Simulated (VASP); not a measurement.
# Energy against moment in Al2Cu (Khatyrkite), part 2 of 3

What does it cost to change the moment of Al2Cu (Khatyrkite)? The start is a cell from a database of measured crystal structures.

VASP 6.6.1, plane waves and PAW; the level of theory is named at each step.

So far: Starting point; Free moment.

## Step 3: Fixed spin moment, fixed moment 0

This step: LDA, spin-polarised, total moment fixed; plane waves and PAW (Cu, Al) (VASP 6.6.1).

NUPDOWN fixes the difference of up and down electrons.

Input file INCAR:

```
SYSTEM = Al2Cu
PREC = Accurate
ENCUT = 360
EDIFF = 1E-06
NELM = 150
ISMEAR = 0
SIGMA = 0.1
LREAL = .FALSE.
ALGO = Normal
GGA = CA
NBANDS = 26
ISPIN = 2
MAGMOM = 0 0 0 0 0 0
LASPH = .TRUE.
LMAXMIX = 4
LORBIT = 11
LWAVE = .FALSE.
LCHARG = .FALSE.
AMIX = 0.2
BMIX = 1E-04
AMIX_MAG = 0.8
BMIX_MAG = 1E-04
NUPDOWN = 0
```

Input file POSCAR:

```
Al2Cu
1.0
   -3.0335000000      3.0335000000      2.4385000000
    3.0335000000     -3.0335000000      2.4385000000
    3.0335000000      3.0335000000     -2.4385000000
Cu Al
2 4
Direct
    0.2500000000      0.2500000000      0.0000000000
    0.7500000000      0.7500000000      0.0000000000
    0.3419000000      0.1581000000      0.5000000000
    0.8419000000      0.3419000000      0.1838000000
    0.6581000000      0.8419000000      0.5000000000
    0.1581000000      0.6581000000      0.8162000000
```

Input file KPOINTS:

```
Automatic mesh
0
Gamma
7 7 7
0 0 0
```

The projector-augmented-wave data sets are Cu and Al (LDA family, release 64).

Started as:

```
mpirun -np 1 vasp_std
```

Output:

```text
[... set-up lines as in an earlier step ...]
 entering main loop
       N       E                     dE             d eps       ncg     rms          rms(c)
DAV:   1     0.159028758026E+03    0.15903E+03   -0.10720E+04  4168   0.111E+03
DAV:   2    -0.224550533051E+02   -0.18148E+03   -0.16875E+03  4190   0.251E+02
DAV:   3    -0.315269437156E+02   -0.90719E+01   -0.86226E+01  5410   0.767E+01
DAV:   4    -0.317807745916E+02   -0.25383E+00   -0.25265E+00  6210   0.109E+01
DAV:   5    -0.317847448992E+02   -0.39703E-02   -0.39691E-02  5762   0.134E+00    0.210E+01
DAV:   6    -0.288561906761E+02    0.29286E+01   -0.38238E+01  5646   0.155E+02    0.712E+00
DAV:   7    -0.274659253598E+02    0.13903E+01   -0.46117E+00  5936   0.513E+01    0.233E+00
DAV:   8    -0.275474869905E+02   -0.81562E-01   -0.28925E+00  6374   0.401E+01    0.482E+00
DAV:   9    -0.272055060637E+02    0.34198E+00   -0.10526E+00  5764   0.272E+01    0.578E-01
DAV:  10    -0.272041004457E+02    0.14056E-02   -0.50442E-02  6484   0.256E+00    0.390E-01
DAV:  11    -0.272003912428E+02    0.37092E-02   -0.80732E-03  6446   0.227E+00    0.747E-02
DAV:  12    -0.272002558359E+02    0.13541E-03   -0.10087E-03  4692   0.264E-01    0.405E-02
DAV:  13    -0.272002789424E+02   -0.23107E-04   -0.13730E-04  6414   0.293E-01    0.426E-02
DAV:  14    -0.272002888262E+02   -0.98838E-05   -0.17521E-05  6408   0.399E-02    0.449E-02
DAV:  15    -0.272002512695E+02    0.37557E-04   -0.83222E-05  6218   0.250E-01    0.783E-03
DAV:  16    -0.272002515773E+02   -0.30786E-06   -0.11497E-05  6528   0.339E-02    0.175E-03
DAV:  17    -0.272002516100E+02   -0.32658E-07   -0.18033E-07  2478   0.364E-03
   1 F= -.27200252E+02 E0= -.27197586E+02  d E =-.533033E-02  mag=     0.0000
```

It took 1.9 min on 1 MPI rank of AMD EPYC 7R43, shared host; peak memory 0.18 GiB.

Parts of OUTCAR (step 3):

```text
 Found     40 irreducible k-points:

   NELECT =      34.0000    total number of electrons

 E-fermi :   7.8046

 spin component 1
 k-point     1 :       0.0000    0.0000    0.0000
  band No.  band energies     occupation
    ...
     15       6.4008      1.00000
     16       6.5723      1.00000
     17       6.5723      1.00000
     18       6.9095      1.00000
     19       7.2661      1.00000
     20       7.8050      0.49771
     21       9.1096      0.00000
     22       9.1096      0.00000
     23       9.3381      0.00000
     24      12.9194      0.00000
    ...

 k-point     2 :       0.1429    0.0000    0.0000
  band No.  band energies     occupation
    ...
     15       5.9135      1.00000
     16       6.0855      1.00000
     17       6.5771      1.00000
     18       6.8363      1.00000
     19       7.5302      0.99995
     20       8.9489      0.00000
     21       9.9323      0.00000
     22      10.0224      0.00000
     23      11.0168      0.00000
     24      11.4753      0.00000
    ...

 k-point     3 :       0.2857    0.0000    0.0000
  band No.  band energies     occupation
    ...
     13       4.6016      1.00000
     14       5.0326      1.00000
     15       5.1175      1.00000
     16       5.4765      1.00000
     17       7.1306      1.00000
     18       7.9495      0.02023
     19       8.8371      0.00000
     20       9.9779      0.00000
     21      10.2892      0.00000
     22      11.9272      0.00000
    ...

 k-point     4 :       0.4286   -0.0000    0.0000
  band No.  band energies     occupation
    ...
     13       4.5738      1.00000
     14       4.7106      1.00000
     15       5.0690      1.00000
     16       5.1691      1.00000
     17       7.6282      0.99370
     18       8.2246      0.00000
     19      10.6707      0.00000
     20      10.9754      0.00000
     21      11.3427      0.00000
     22      12.8976      0.00000
    ...

  Total       -3.5307711     -3.5307711     -3.4464589      0.0000000      0.0000000      0.0000000
  in kB      -63.0244978    -63.0244978    -61.5195202      0.0000000      0.0000000      0.0000000
  external PRESSURE =     -62.5228386 kB  Pullay stress =       0.0000000 kB

 POSITION                                       TOTAL-FORCE (eV/Angst)
 -----------------------------------------------------------------------------------
      0.00000      0.00000      1.21925         0.000000     -0.000000     -0.000000
      0.00000      0.00000      3.65775         0.000000     -0.000000     -0.000000
      0.95919      2.07431      0.00000         0.069948     -0.069948     -0.000000
     -0.95919      2.07431      2.43850        -0.069948     -0.069948     -0.000000
      2.07431      0.95919      2.43850        -0.069948      0.069948      0.000000
      3.99269      0.95919     -0.00000         0.069948      0.069948      0.000000
 -----------------------------------------------------------------------------------
    total drift:                               -0.000000     -0.000000     -0.000000

  FREE ENERGIE OF THE ION-ELECTRON SYSTEM (eV)
  ---------------------------------------------------
  free  energy   TOTEN  =       -27.2002516100 eV

  energy  without entropy=      -27.1949212836  energy(sigma->0) =      -27.19758645

 total charge
# of ion       s       p       d       tot
------------------------------------------
    1        0.500   0.516   9.128  10.143
    2        0.500   0.516   9.128  10.143
    3        0.432   0.341   0.000   0.773
    4        0.432   0.341   0.000   0.773
    5        0.432   0.341   0.000   0.773
    6        0.432   0.341   0.000   0.773
--------------------------------------------------
tot          2.728   2.397  18.255  23.380

 magnetization (x)
# of ion       s       p       d       tot
------------------------------------------
    1        0.000   0.000   0.000   0.000
    2        0.000   0.000   0.000   0.000
    3        0.000   0.000   0.000   0.000
    4        0.000   0.000   0.000   0.000
    5        0.000   0.000   0.000   0.000
    6        0.000   0.000   0.000   0.000
--------------------------------------------------
tot          0.000   0.000   0.000   0.000

[... 9 parts as in an earlier step ...]

[... 4 further parts left out ...]
```

Force by atom:

```
atom  x (eV/Å)  y (eV/Å)  z (eV/Å)    size
 Cu1    0.0000    0.0000    0.0000  0.0000
 Cu2    0.0000    0.0000    0.0000  0.0000
 Al3    0.0699   -0.0699    0.0000  0.0989
 Al4   -0.0699   -0.0699    0.0000  0.0989
 Al5   -0.0699    0.0699    0.0000  0.0989
 Al6    0.0699    0.0699    0.0000  0.0989
```

Energy at zero smearing: -27.19759 eV.

The run ends at a pressure of -6.25 GPa, with forces up to 0.099 eV/Å.

## Step 4: Fixed spin moment, fixed moment 0.34

Changes to INCAR since step 3:

```diff
@@ -12,3 +12,3 @@
 ISPIN = 2
-MAGMOM = 0 0 0 0 0 0
+MAGMOM = 0.17 0.17 0 0 0 0
 LASPH = .TRUE.
@@ -22,2 +22,2 @@
 BMIX_MAG = 1E-04
-NUPDOWN = 0
+NUPDOWN = 0.34
```

POSCAR is that of step 3.

KPOINTS is that of step 3.

Started as:

```
mpirun -np 1 vasp_std
```

Output:

```text
[... set-up lines as in an earlier step ...]
 entering main loop
       N       E                     dE             d eps       ncg     rms          rms(c)
DAV:   1     0.159035214945E+03    0.15904E+03   -0.10483E+04  4168   0.109E+03
DAV:   2    -0.224230346148E+02   -0.18146E+03   -0.16872E+03  4192   0.251E+02
DAV:   3    -0.315106003743E+02   -0.90876E+01   -0.86322E+01  5410   0.768E+01
DAV:   4    -0.317645287550E+02   -0.25393E+00   -0.25266E+00  6242   0.109E+01
DAV:   5    -0.317683456349E+02   -0.38169E-02   -0.38160E-02  5776   0.132E+00    0.211E+01
DAV:   6    -0.288520501771E+02    0.29163E+01   -0.38532E+01  5636   0.156E+02    0.727E+00
DAV:   7    -0.274263627207E+02    0.14257E+01   -0.46757E+00  5944   0.517E+01    0.239E+00
DAV:   8    -0.274881533447E+02   -0.61791E-01   -0.28352E+00  6366   0.393E+01    0.474E+00
DAV:   9    -0.271641436424E+02    0.32401E+00   -0.10815E+00  5758   0.275E+01    0.563E-01
DAV:  10    -0.271625353688E+02    0.16083E-02   -0.54071E-02  6552   0.390E+00    0.427E-01
DAV:  11    -0.271584219684E+02    0.41134E-02   -0.80692E-03  6548   0.219E+00    0.107E-01
DAV:  12    -0.271581521985E+02    0.26977E-03   -0.11294E-03  6616   0.291E-01    0.437E-02
DAV:  13    -0.271582187924E+02   -0.66594E-04   -0.28052E-04  6400   0.443E-01    0.658E-02
DAV:  14    -0.271581523856E+02    0.66407E-04   -0.10506E-04  6062   0.255E-01    0.329E-02
DAV:  15    -0.271581338813E+02    0.18504E-04   -0.53823E-05  6466   0.171E-01    0.736E-03
DAV:  16    -0.271581339677E+02   -0.86358E-07   -0.51187E-06  4986   0.233E-02
   1 F= -.27158134E+02 E0= -.27152010E+02  d E =-.122480E-01  mag=     0.3400
```

The job ended after 1.8 min (1 MPI rank; peak memory 0.18 GiB).

Parts of OUTCAR (step 4):

```text
 Found     40 irreducible k-points:

   NELECT =      34.0000    total number of electrons

 E-fermi :   7.5457

 spin component 1
 k-point     1 :       0.0000    0.0000    0.0000
  band No.  band energies     occupation
    ...
     16       6.5412      1.00000
     17       6.5412      1.00000
     18       6.8809      1.00000
     19       7.2334      1.00000
     20       7.7756      0.99431
     21       9.0834      0.00000
     22       9.0834      0.00000
     23       9.3145      0.00000
     24      12.8907      0.00000
     25      12.8907      0.00000
    ...

 k-point     2 :       0.1429    0.0000    0.0000
  band No.  band energies     occupation
    ...
     15       5.8860      1.00000
     16       6.0564      1.00000
     17       6.5464      1.00000
     18       6.8053      1.00000
     19       7.5035      1.00000
     20       8.9190      0.00000
     21       9.9052      0.00000
     22       9.9948      0.00000
     23      10.9903      0.00000
     24      11.4476      0.00000
    ...

 k-point     3 :       0.2857    0.0000    0.0000
  band No.  band energies     occupation
    ...
     14       5.0099      1.00000
     15       5.0916      1.00000
     16       5.4502      1.00000
     17       7.1012      1.00000
     18       7.9184      0.69547
     19       8.8091      0.00000
     20       9.9490      0.00000
     21      10.2622      0.00000
     22      11.8981      0.00000
     23      11.9264      0.00000
    ...

 k-point     4 :       0.4286   -0.0000    0.0000
  band No.  band energies     occupation
    ...
     13       4.5506      1.00000
     14       4.6864      1.00000
     15       5.0464      1.00000
     16       5.1452      1.00000
     17       7.5992      1.00000
     18       8.1949      0.00034
     19      10.6419      0.00000
     20      10.9472      0.00000
     21      11.3136      0.00000
     22      12.8684      0.00000
    ...

  Total       -3.5501480     -3.5501480     -3.2827010      0.0000000      0.0000000      0.0000000
  in kB      -63.3703776    -63.3703776    -58.5964301      0.0000000      0.0000000      0.0000000
  external PRESSURE =     -61.7790618 kB  Pullay stress =       0.0000000 kB

 POSITION                                       TOTAL-FORCE (eV/Angst)
 -----------------------------------------------------------------------------------
      0.00000      0.00000      1.21925        -0.000000     -0.000000     -0.000000
      0.00000      0.00000      3.65775        -0.000000      0.000000     -0.000000
      0.95919      2.07431      0.00000         0.061181     -0.061181      0.000000
     -0.95919      2.07431      2.43850        -0.061181     -0.061181     -0.000000
      2.07431      0.95919      2.43850        -0.061181      0.061181      0.000000
      3.99269      0.95919     -0.00000         0.061181      0.061181     -0.000000
 -----------------------------------------------------------------------------------
    total drift:                               -0.000000     -0.000000     -0.000000

  FREE ENERGIE OF THE ION-ELECTRON SYSTEM (eV)
  ---------------------------------------------------
  free  energy   TOTEN  =       -27.1581339677 eV

  energy  without entropy=      -27.1458859226  energy(sigma->0) =      -27.15200995

 total charge
# of ion       s       p       d       tot
------------------------------------------
    1        0.501   0.515   9.127  10.143
    2        0.501   0.515   9.127  10.143
    3        0.432   0.342   0.000   0.773
    4        0.432   0.342   0.000   0.773
    5        0.432   0.342   0.000   0.773
    6        0.432   0.342   0.000   0.773
--------------------------------------------------
tot          2.728   2.397  18.254  23.380

 magnetization (x)
# of ion       s       p       d       tot
------------------------------------------
    1        0.004   0.014   0.018   0.036
    2        0.004   0.014   0.018   0.036
    3        0.006   0.010   0.000   0.016
    4        0.006   0.010   0.000   0.016
    5        0.006   0.010   0.000   0.016
    6        0.006   0.010   0.000   0.016
--------------------------------------------------
tot          0.031   0.070   0.036   0.136

[... 9 parts as in an earlier step ...]

[... 9 further parts left out ...]
```

Numbers from this step:

```
electronic cycles                                 : 16
free energy (TOTEN)                               : -27.16 eV
energy at zero smearing                           : -27.15 eV
moment of the cell, from the last line of the log : 0.34 μB
```

Spin moment in the PAW sphere by atom:

```
atom  spin moment in the PAW sphere (μB)
 Cu1                              0.0360
 Cu2                              0.0360
 Al3                              0.0160
 Al4                              0.0160
 Al5                              0.0160
 Al6                              0.0160
```

Force by atom:

```
atom  x (eV/Å)  y (eV/Å)  z (eV/Å)    size
 Cu1    0.0000    0.0000    0.0000  0.0000
 Cu2    0.0000    0.0000    0.0000  0.0000
 Al3    0.0612   -0.0612    0.0000  0.0865
 Al4   -0.0612   -0.0612    0.0000  0.0865
 Al5   -0.0612    0.0612    0.0000  0.0865
 Al6    0.0612    0.0612    0.0000  0.0865
```

Energy at zero smearing: -27.15201 eV.

The run ends at a pressure of -6.18 GPa, with forces up to 0.087 eV/Å.

## Step 5: Fixed spin moment, fixed moment 0.69

Changes to INCAR since step 4:

```diff
@@ -12,3 +12,3 @@
 ISPIN = 2
-MAGMOM = 0.17 0.17 0 0 0 0
+MAGMOM = 0.34 0.34 0 0 0 0
 LASPH = .TRUE.
@@ -22,2 +22,2 @@
 BMIX_MAG = 1E-04
-NUPDOWN = 0.34
+NUPDOWN = 0.69
```

POSCAR is that of step 4.

KPOINTS is that of step 4.

Started as:

```
mpirun -np 1 vasp_std
```

Output:

```text
[... set-up lines as in an earlier step ...]
 entering main loop
       N       E                     dE             d eps       ncg     rms          rms(c)
DAV:   1     0.159055414664E+03    0.15906E+03   -0.10482E+04  4168   0.109E+03
DAV:   2    -0.223334967018E+02   -0.18139E+03   -0.16870E+03  4192   0.251E+02
DAV:   3    -0.314540877090E+02   -0.91206E+01   -0.86477E+01  5418   0.769E+01
DAV:   5    -0.317127048714E+02   -0.37048E-02   -0.37036E-02  5776   0.131E+00    0.212E+01
[...]
DAV:  14    -0.270705022542E+02    0.13764E-03   -0.31895E-04  6442   0.425E-01    0.340E-02
DAV:  15    -0.270704856024E+02    0.16652E-04   -0.63047E-05  6598   0.167E-01    0.114E-02
DAV:  16    -0.270704853739E+02    0.22850E-06   -0.46956E-06  5144   0.149E-02
   1 F= -.27070485E+02 E0= -.27062784E+02  d E =-.154037E-01  mag=     0.6900
```

Run time: 1.9 min. Hardware: 1 MPI rank; peak memory 0.17 GiB.

Parts of OUTCAR (step 5):

```text
  Total       -3.2898947     -3.2898947     -3.6654050      0.0000000     -0.0000000      0.0000000
  in kB      -58.7248391    -58.7248391    -65.4277216      0.0000000     -0.0000000      0.0000000
  external PRESSURE =     -60.9591332 kB  Pullay stress =       0.0000000 kB

 POSITION                                       TOTAL-FORCE (eV/Angst)
 -----------------------------------------------------------------------------------
      0.00000      0.00000      1.21925        -0.000000     -0.000000     -0.000000
      0.00000      0.00000      3.65775        -0.000000     -0.000000     -0.000000
      0.95919      2.07431      0.00000         0.071883     -0.071883     -0.000000
     -0.95919      2.07431      2.43850        -0.071883     -0.071883     -0.000000
      2.07431      0.95919      2.43850        -0.071883      0.071883     -0.000000
      3.99269      0.95919     -0.00000         0.071883      0.071883      0.000000
 -----------------------------------------------------------------------------------
    total drift:                               -0.000000     -0.000000     -0.000000

  FREE ENERGIE OF THE ION-ELECTRON SYSTEM (eV)
  ---------------------------------------------------
  free  energy   TOTEN  =       -27.0704853739 eV

  energy  without entropy=      -27.0550816556  energy(sigma->0) =      -27.06278351

 magnetization (x)
# of ion       s       p       d       tot
------------------------------------------
    1        0.007   0.027   0.035   0.070
    2        0.007   0.027   0.035   0.070
    3        0.013   0.022   0.000   0.034
    4        0.013   0.022   0.000   0.034
    5        0.013   0.022   0.000   0.034
    6        0.013   0.022   0.000   0.034
--------------------------------------------------
tot          0.064   0.141   0.071   0.276

[... 2 parts as in an earlier step ...]

[... 1 further part left out ...]
[key lines of the parts left out:]
E-fermi :   7.4595
```

Spin moment in the PAW sphere by atom:

```
atom  spin moment in the PAW sphere (μB)
 Cu1                              0.0700
 Cu2                              0.0700
 Al3                              0.0340
 Al4                              0.0340
 Al5                              0.0340
 Al6                              0.0340
```

Energy at zero smearing: -27.06278 eV.

The run ends at a pressure of -6.10 GPa, with forces up to 0.10 eV/Å.

## Step 6: Fixed spin moment, fixed moment 1.03

Changes to INCAR since step 5:

```diff
@@ -12,3 +12,3 @@
 ISPIN = 2
-MAGMOM = 0.34 0.34 0 0 0 0
+MAGMOM = 0.52 0.52 0 0 0 0
 LASPH = .TRUE.
@@ -22,2 +22,2 @@
 BMIX_MAG = 1E-04
-NUPDOWN = 0.69
+NUPDOWN = 1.03
```

POSCAR is that of step 5.

KPOINTS is that of step 5.

Started as:

```
mpirun -np 1 vasp_std
```

Output:

```text
[... set-up lines as in an earlier step ...]
 entering main loop
       N       E                     dE             d eps       ncg     rms          rms(c)
DAV:   1     0.159087454011E+03    0.15909E+03   -0.10482E+04  4168   0.109E+03
DAV:   2    -0.222055026743E+02   -0.18129E+03   -0.16864E+03  4192   0.251E+02
DAV:   3    -0.313462909274E+02   -0.91408E+01   -0.86549E+01  5420   0.769E+01
DAV:   4    -0.316030344623E+02   -0.25674E+00   -0.25565E+00  6250   0.110E+01
[...]
DAV:  15    -0.269559174296E+02    0.28046E-04   -0.60313E-05  6482   0.181E-01    0.146E-02
DAV:  16    -0.269559150834E+02    0.23462E-05   -0.97992E-06  6374   0.531E-02    0.641E-03
DAV:  17    -0.269559150539E+02    0.29531E-07   -0.77481E-07  2570   0.278E-02
   1 F= -.26955915E+02 E0= -.26949964E+02  d E =-.119023E-01  mag=     1.0300
```

Wall time 1.9 min (1 MPI rank); peak memory 0.17 GiB.

From OUTCAR (step 6):

```text
  Total       -3.1472635     -3.1472635     -4.0215714      0.0000000     -0.0000000      0.0000000
  in kB      -56.1788620    -56.1788620    -71.7853152      0.0000000     -0.0000000      0.0000000
  external PRESSURE =     -61.3810131 kB  Pullay stress =       0.0000000 kB

 POSITION                                       TOTAL-FORCE (eV/Angst)
 -----------------------------------------------------------------------------------
      0.00000      0.00000      1.21925         0.000000      0.000000     -0.000000
      0.00000      0.00000      3.65775         0.000000      0.000000     -0.000000
      0.95919      2.07431      0.00000         0.109077     -0.109077      0.000000
     -0.95919      2.07431      2.43850        -0.109077     -0.109077     -0.000000
      2.07431      0.95919      2.43850        -0.109077      0.109077     -0.000000
      3.99269      0.95919     -0.00000         0.109077      0.109077      0.000000
 -----------------------------------------------------------------------------------
    total drift:                               -0.000000     -0.000000     -0.000000

  FREE ENERGIE OF THE ION-ELECTRON SYSTEM (eV)
  ---------------------------------------------------
  free  energy   TOTEN  =       -26.9559150539 eV

  energy  without entropy=      -26.9440127452  energy(sigma->0) =      -26.94996390

 magnetization (x)
# of ion       s       p       d       tot
------------------------------------------
    1        0.010   0.038   0.054   0.102
    2        0.010   0.038   0.054   0.102
    3        0.019   0.032   0.000   0.052
    4        0.019   0.032   0.000   0.052
    5        0.019   0.032   0.000   0.052
    6        0.019   0.032   0.000   0.052
--------------------------------------------------
tot          0.098   0.206   0.108   0.412

[... 2 parts as in an earlier step ...]

[... 1 further part left out ...]
[key lines of the parts left out:]
E-fermi :   7.3626
```

Energy at zero smearing: -26.94996 eV.

The run ends at a pressure of -6.14 GPa, with forces up to 0.15 eV/Å.

(Part 2 of 3 ends here.)

[Lines on the potential files, build, host, timing and source positions are cut from VASP's logs without a mark.]

[Logs are printed without paths, hosts, clocks, repeated set-up lines and the standing remarks that a program may print on its own settings, such as how far it seeks lower states.]

[Hosts, paths, dates, database ids (printed as entryN), source tags and the programs' standing remarks are cut or masked in the printed files.]

[In band tables of VASP the shares of atoms and orbitals are scaled to a sum of 1 inside the atoms' spheres.]

[Runs that stopped without an error message from VASP are left out.]
